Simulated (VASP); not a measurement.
# Sb: molecular dynamics of the melt

Sb, R-3m (no. 166), 36 atoms in the cell. PBE, molecular dynamics; PAW potentials Sb (PBE set).

Ensemble: NVT; Target temperature (K): 1220; Tags of the pair correlation: defaults; Volume scaled by: 1.13.

## Input

INCAR.step1:
```
ALGO = Fast
EDIFF = 1E-5
ENCUT = 260
GGA = PE
IBRION = 0
ISIF = 2
ISMEAR = -1
ISYM = 0
LASPH = True
LCHARG = False
LREAL = Auto
LWAVE = False
MDALGO = 0
NBLOCK = 5
NCORE = 4
NELM = 60
NELMIN = 4
NSW = 150
POTIM = 4.0
PREC = Normal
RANDOM_SEED = 451032 0 0
SIGMA = 0.105
SMASS = -1
TEBEG = 1990
TEEND = 1990
```

INCAR.step2, as INCAR.step1 but for:
```
- NSW = 150
- TEEND = 1990
+ NSW = 100
+ TEEND = 1220
```

INCAR.step3, as INCAR.step2 but for:
```
- MDALGO = 0
- NBLOCK = 5
- NSW = 100
- SMASS = -1
- TEBEG = 1990
+ MDALGO = 2
+ NSW = 400
+ SMASS = 0
+ TEBEG = 1220
```

KPOINTS:
```
k-points
0
Monkhorst-Pack
  1 2 1
```

POSCAR.step1:
```
Sb
1.0
   13.4626354683      0.0000000000      0.0000000000
    0.0000000000      7.7726562117      0.0000000000
    0.0000000000      0.0000000000     11.7427778502
Sb
36
Direct
    0.0000000000      0.0000000000      0.7665100000
    0.3333333333      0.0000000000      0.7665100000
    0.6666666667      0.0000000000      0.7665100000
    0.1666666667      0.5000000000      0.7665100000
    0.5000000000      0.5000000000      0.7665100000
    0.8333333333      0.5000000000      0.7665100000
    0.0000000000      0.3333333334      0.9001566667
    0.3333333333      0.3333333334      0.9001566667
    0.6666666667      0.3333333334      0.9001566667
    0.1666666667      0.8333333334      0.9001566667
    0.5000000000      0.8333333334      0.9001566667
    0.8333333333      0.8333333334      0.9001566667
    0.1666666667      0.1666666666      0.0998433333
    0.5000000000      0.1666666666      0.0998433333
    0.8333333333      0.1666666666      0.0998433333
    0.0000000000      0.6666666666      0.0998433333
    0.3333333334      0.6666666666      0.0998433333
    0.6666666667      0.6666666666      0.0998433333
    0.0000000000      0.0000000000      0.2334900000
    0.3333333333      0.0000000000      0.2334900000
    0.6666666667      0.0000000000      0.2334900000
    0.1666666667      0.5000000000      0.2334900000
    0.5000000000      0.5000000000      0.2334900000
    0.8333333333      0.5000000000      0.2334900000
    0.0000000000      0.3333333334      0.4331766667
    0.3333333333      0.3333333334      0.4331766667
    0.6666666667      0.3333333334      0.4331766667
    0.1666666667      0.8333333334      0.4331766667
    0.5000000000      0.8333333334      0.4331766667
    0.8333333333      0.8333333334      0.4331766667
    0.1666666667      0.1666666666      0.5668233333
    0.5000000000      0.1666666666      0.5668233333
    0.8333333333      0.1666666666      0.5668233333
    0.0000000000      0.6666666666      0.5668233333
    0.3333333334      0.6666666666      0.5668233333
    0.6666666667      0.6666666666      0.5668233333
```

Commands (each step's output is kept before the next begins):
```
cat potpaw_PBE.64/Sb/POTCAR > POTCAR
cp INCAR.step1 INCAR
cp POSCAR.step1 POSCAR
mpirun -np 8 vasp_std > vasp.out
cp CONTCAR POSCAR
cp INCAR.step2 INCAR
mpirun -np 8 vasp_std > vasp.out
cp CONTCAR POSCAR
cp INCAR.step3 INCAR
mpirun -np 8 vasp_std > vasp.out
```

## Result

- First-shell coordination: Sb-Sb 7.8
- Mean pressure (GPa): 0.58
- Mean temperature (K): 1216
- Rise of the mean potential energy above the start (meV/atom): 8.5
- Electronic steps per ionic step after the first: 5.0

Course of the run:

| Time (fs) | Temperature (K) | Potential energy less the first (meV/atom) |
|---|---|---|
| 4 | 1389 | 0.0 |
| 124 | 1265 | -4.4 |
| 244 | 833 | 20.7 |
| 368 | 1050 | 19.2 |
| 500 | 1165 | 40.4 |
| 620 | 1087 | 5.4 |
| 740 | 1254 | 23.4 |
| 864 | 1113 | 13.6 |
| 984 | 1278 | 23.6 |
| 1104 | 1289 | 13.7 |
| 1236 | 1266 | -25.8 |
| 1360 | 1258 | -8.0 |
| 1480 | 1618 | -5.5 |
| 1600 | 1217 | -19.1 |

First peak of the pair correlation:

| Pair | Distance (Å) | Height | First minimum (Å) | Coordination |
|---|---|---|---|---|
| Sb-Sb | 3.09 | 2.10 | 4.03 | 7.8 |

Mean square displacement (Å²):

| Time (fs) | Sb |
|---|---|
| 4 | 0.00 |
| 72 | 0.11 |
| 144 | 0.36 |
| 212 | 0.59 |
| 280 | 0.83 |
| 352 | 1.09 |
| 420 | 1.36 |
| 488 | 1.64 |
| 560 | 1.91 |
| 628 | 2.14 |

REPORT:
```
MDALGO =   2
               SCALING =       0
                 CNEXP =     9.000   14.000
           RANDOM_SEED =            451032                0                0

   original number of atomic DOF:        105
   number of independent constraints:      0
   number of active DOF:                 105

========================================
         MD step No.       1
========================================

  >Energies
                    E_tot             E_pot             E_kin               EPS                ES
   e_b>   -0.12051474E+03   -0.13783739E+03    0.62837756E+01    0.00000000E+00    0.11038871E+02

  >Temperature
               T_sim     T_inst
   tmprt>   1220.000   1388.948

  >Thermostat:
           s(n+1) sdot(n+1)      s(n)   sdot(n)        Qs
   s_b>   1.00091   0.00183   1.00000   0.00000   0.76214

           RANDOM_SEED =            451032                0                0

[... steps left out ...]

========================================
         MD step No.     400
========================================

  >Energies
                    E_tot             E_pot             E_kin               EPS                ES
   e_b>   -0.12049969E+03   -0.13852528E+03    0.55064649E+01    0.95349249E-01    0.12423772E+02

  >Temperature
               T_sim     T_inst
   tmprt>   1220.000   1217.133

  >Thermostat:
           s(n+1) sdot(n+1)      s(n)   sdot(n)        Qs
   s_b>   1.11097  -0.01437   1.12546  -0.01460   0.76214

           RANDOM_SEED =            451032                0                0
```

REPORT.step1:
```
RANDOM_SEED =            451032                0                0

           RANDOM_SEED =            451032                0                0

           RANDOM_SEED =            451032                0                0

           RANDOM_SEED =            451032                0                0

           RANDOM_SEED =            451032                0                0

           RANDOM_SEED =            451032                0                0

           RANDOM_SEED =            451032                0                0

           RANDOM_SEED =            451032                0                0

           RANDOM_SEED =            451032                0                0

           RANDOM_SEED =            451032                0                0

           RANDOM_SEED =            451032                0                0

           RANDOM_SEED =            451032                0                0

           RANDOM_SEED =            451032                0                0

           RANDOM_SEED =            451032                0                0

           RANDOM_SEED =            451032                0                0

[... 9 lines left out ...]

           RANDOM_SEED =            451032                0                0

           RANDOM_SEED =            451032                0                0

           RANDOM_SEED =            451032                0                0

           RANDOM_SEED =            451032                0                0

           RANDOM_SEED =            451032                0                0

           RANDOM_SEED =            451032                0                0

           RANDOM_SEED =            451032                0                0

           RANDOM_SEED =            451032                0                0

           RANDOM_SEED =            451032                0                0

           RANDOM_SEED =            451032                0                0

           RANDOM_SEED =            451032                0                0
```

REPORT.step2:
```
RANDOM_SEED =            451032                0                0

           RANDOM_SEED =            451032                0                0

           RANDOM_SEED =            451032                0                0

           RANDOM_SEED =            451032                0                0

           RANDOM_SEED =            451032                0                0

           RANDOM_SEED =            451032                0                0

           RANDOM_SEED =            451032                0                0

           RANDOM_SEED =            451032                0                0

           RANDOM_SEED =            451032                0                0

           RANDOM_SEED =            451032                0                0

           RANDOM_SEED =            451032                0                0

           RANDOM_SEED =            451032                0                0

           RANDOM_SEED =            451032                0                0

           RANDOM_SEED =            451032                0                0

           RANDOM_SEED =            451032                0                0

           RANDOM_SEED =            451032                0                0

           RANDOM_SEED =            451032                0                0

           RANDOM_SEED =            451032                0                0

           RANDOM_SEED =            451032                0                0

           RANDOM_SEED =            451032                0                0

           RANDOM_SEED =            451032                0                0
```

OSZICAR:
```
N       E                     dE             d eps       ncg     rms          rms(c)
DAV:   1     0.595641821011E+03    0.59564E+03   -0.40084E+04   220   0.733E+02
DAV:   2    -0.727803060260E+02   -0.66842E+03   -0.64883E+03   250   0.160E+02
DAV:   3    -0.135479594180E+03   -0.62699E+02   -0.60498E+02   272   0.480E+01
DAV:   4    -0.137944494623E+03   -0.24649E+01   -0.23748E+01   264   0.936E+00
DAV:   5    -0.138050255365E+03   -0.10576E+00   -0.10485E+00   296   0.185E+00    0.110E+01
RMM:   6    -0.137875985687E+03    0.17427E+00   -0.34360E-01   223   0.973E-01    0.650E+00
RMM:   7    -0.137845211947E+03    0.30774E-01   -0.32411E-01   228   0.117E+00    0.728E-01
RMM:   8    -0.137836388314E+03    0.88236E-02   -0.93474E-02   246   0.583E-01    0.299E-01
RMM:   9    -0.137836301970E+03    0.86344E-04   -0.16140E-02   249   0.284E-01    0.186E-01
RMM:  10    -0.137837134764E+03   -0.83279E-03   -0.50981E-03   254   0.146E-01    0.683E-02
RMM:  11    -0.137837345819E+03   -0.21105E-03   -0.14304E-03   272   0.723E-02    0.275E-02
RMM:  12    -0.137837377182E+03   -0.31363E-04   -0.27580E-04   260   0.318E-02    0.129E-02
[... left out ...]
    399 T=  1169. E= -.12049959E+03 F= -.13846175E+03 E0= -.13809964E+03  EK= 0.52868E+01 SP= 0.13E+02 SK= 0.92E-01
[... last step whole ...]
       N       E                     dE             d eps       ncg     rms          rms(c)
DAV:   1    -0.138524749494E+03   -0.63006E-01   -0.25368E-02   376   0.165E+00    0.313E-02
RMM:   2    -0.138525171132E+03   -0.42164E-03   -0.42839E-03   221   0.118E-01    0.961E-03
RMM:   3    -0.138525257105E+03   -0.85973E-04   -0.83027E-04   255   0.541E-02    0.506E-03
RMM:   4    -0.138525274709E+03   -0.17604E-04   -0.17856E-04   230   0.240E-02    0.457E-03
RMM:   5    -0.138525277508E+03   -0.27991E-05   -0.27522E-05   152   0.100E-02
    400 T=  1217. E= -.12049969E+03 F= -.13852528E+03 E0= -.13815976E+03  EK= 0.55065E+01 SP= 0.12E+02 SK= 0.95E-01
```

OSZICAR.step1:
```
N       E                     dE             d eps       ncg     rms          rms(c)
DAV:   1     0.572897816668E+03    0.57290E+03   -0.40200E+04   220   0.734E+02
DAV:   2    -0.887908319017E+02   -0.66169E+03   -0.63760E+03   250   0.157E+02
DAV:   3    -0.147770347138E+03   -0.58980E+02   -0.57923E+02   264   0.472E+01
DAV:   4    -0.149415987472E+03   -0.16456E+01   -0.16168E+01   256   0.819E+00
DAV:   5    -0.149488414543E+03   -0.72427E-01   -0.72114E-01   280   0.158E+00    0.106E+01
RMM:   6    -0.149503973206E+03   -0.15559E-01   -0.67073E-02   221   0.696E-01    0.635E+00
RMM:   7    -0.149511789485E+03   -0.78163E-02   -0.15268E-01   226   0.109E+00    0.321E-01
RMM:   8    -0.149515040962E+03   -0.32515E-02   -0.22015E-02   238   0.450E-01    0.863E-02
RMM:   9    -0.149515910345E+03   -0.86938E-03   -0.66847E-03   253   0.219E-01    0.641E-02
RMM:  10    -0.149516036480E+03   -0.12613E-03   -0.12283E-03   268   0.876E-02    0.323E-02
RMM:  11    -0.149516078275E+03   -0.41795E-04   -0.30747E-04   246   0.391E-02    0.186E-02
RMM:  12    -0.149516081122E+03   -0.28465E-05   -0.79785E-05   192   0.190E-02
[... left out ...]
[... last step whole ...]
       N       E                     dE             d eps       ncg     rms          rms(c)
DAV:   1    -0.134880140734E+03    0.36464E-01   -0.90657E-02   368   0.215E+00    0.534E-02
RMM:   2    -0.134882305398E+03   -0.21647E-02   -0.21870E-02   220   0.278E-01    0.142E-02
RMM:   3    -0.134882773911E+03   -0.46851E-03   -0.42663E-03   255   0.124E-01    0.201E-02
RMM:   4    -0.134882855117E+03   -0.81206E-04   -0.82325E-04   277   0.541E-02    0.203E-02
RMM:   5    -0.134882866073E+03   -0.10956E-04   -0.12575E-04   204   0.227E-02    0.163E-02
RMM:   6    -0.134882867205E+03   -0.11319E-05   -0.25531E-05   148   0.105E-02
    150 T=  1919. E= -.12620327E+03 F= -.13488287E+03 E0= -.13448907E+03  EK= 0.86796E+01 SP= 0.00E+00 SK= 0.00E+00
```

OSZICAR.step2:
```
N       E                     dE             d eps       ncg     rms          rms(c)
DAV:   1     0.609576633617E+03    0.60958E+03   -0.40300E+04   220   0.735E+02
DAV:   2    -0.698268529481E+02   -0.67940E+03   -0.65849E+03   250   0.162E+02
DAV:   3    -0.132928103967E+03   -0.63101E+02   -0.60681E+02   280   0.486E+01
DAV:   4    -0.135081074691E+03   -0.21530E+01   -0.21123E+01   256   0.926E+00
DAV:   5    -0.135188594234E+03   -0.10752E+00   -0.10694E+00   304   0.192E+00    0.117E+01
RMM:   6    -0.134943463252E+03    0.24513E+00   -0.47059E-01   224   0.107E+00    0.693E+00
RMM:   7    -0.134907394632E+03    0.36069E-01   -0.38619E-01   225   0.120E+00    0.973E-01
RMM:   8    -0.134891038002E+03    0.16357E-01   -0.11062E-01   240   0.634E-01    0.315E-01
RMM:   9    -0.134890898166E+03    0.13984E-03   -0.22262E-02   259   0.311E-01    0.222E-01
RMM:  10    -0.134891254466E+03   -0.35630E-03   -0.44105E-03   252   0.145E-01    0.133E-01
RMM:  11    -0.134891574730E+03   -0.32026E-03   -0.13189E-03   246   0.817E-02    0.380E-02
RMM:  12    -0.134891634554E+03   -0.59824E-04   -0.42737E-04   268   0.415E-02    0.166E-02
[... left out ...]
     99 T=  1341. E= -.13155418E+03 F= -.13762264E+03 E0= -.13722483E+03  EK= 0.60685E+01 SP= 0.00E+00 SK= 0.00E+00
[... last step whole ...]
       N       E                     dE             d eps       ncg     rms          rms(c)
DAV:   1    -0.137733880627E+03   -0.11124E+00   -0.35432E-02   376   0.185E+00    0.593E-02
RMM:   2    -0.137734628654E+03   -0.74803E-03   -0.76298E-03   220   0.167E-01    0.205E-02
RMM:   3    -0.137734795126E+03   -0.16647E-03   -0.16328E-03   259   0.759E-02    0.775E-03
RMM:   4    -0.137734824892E+03   -0.29766E-04   -0.30824E-04   264   0.325E-02    0.628E-03
RMM:   5    -0.137734829264E+03   -0.43724E-05   -0.45942E-05   172   0.132E-02
    100 T=  1366. E= -.13155361E+03 F= -.13773483E+03 E0= -.13733405E+03  EK= 0.61812E+01 SP= 0.00E+00 SK= 0.00E+00
```

Limits: 1600 fs of 36 atoms are too short for converged averages.

VASP 6.6.1 took 2259 s on 8 cores (Intel Xeon Platinum 8488C (Sapphire Rapids)), a shared host.
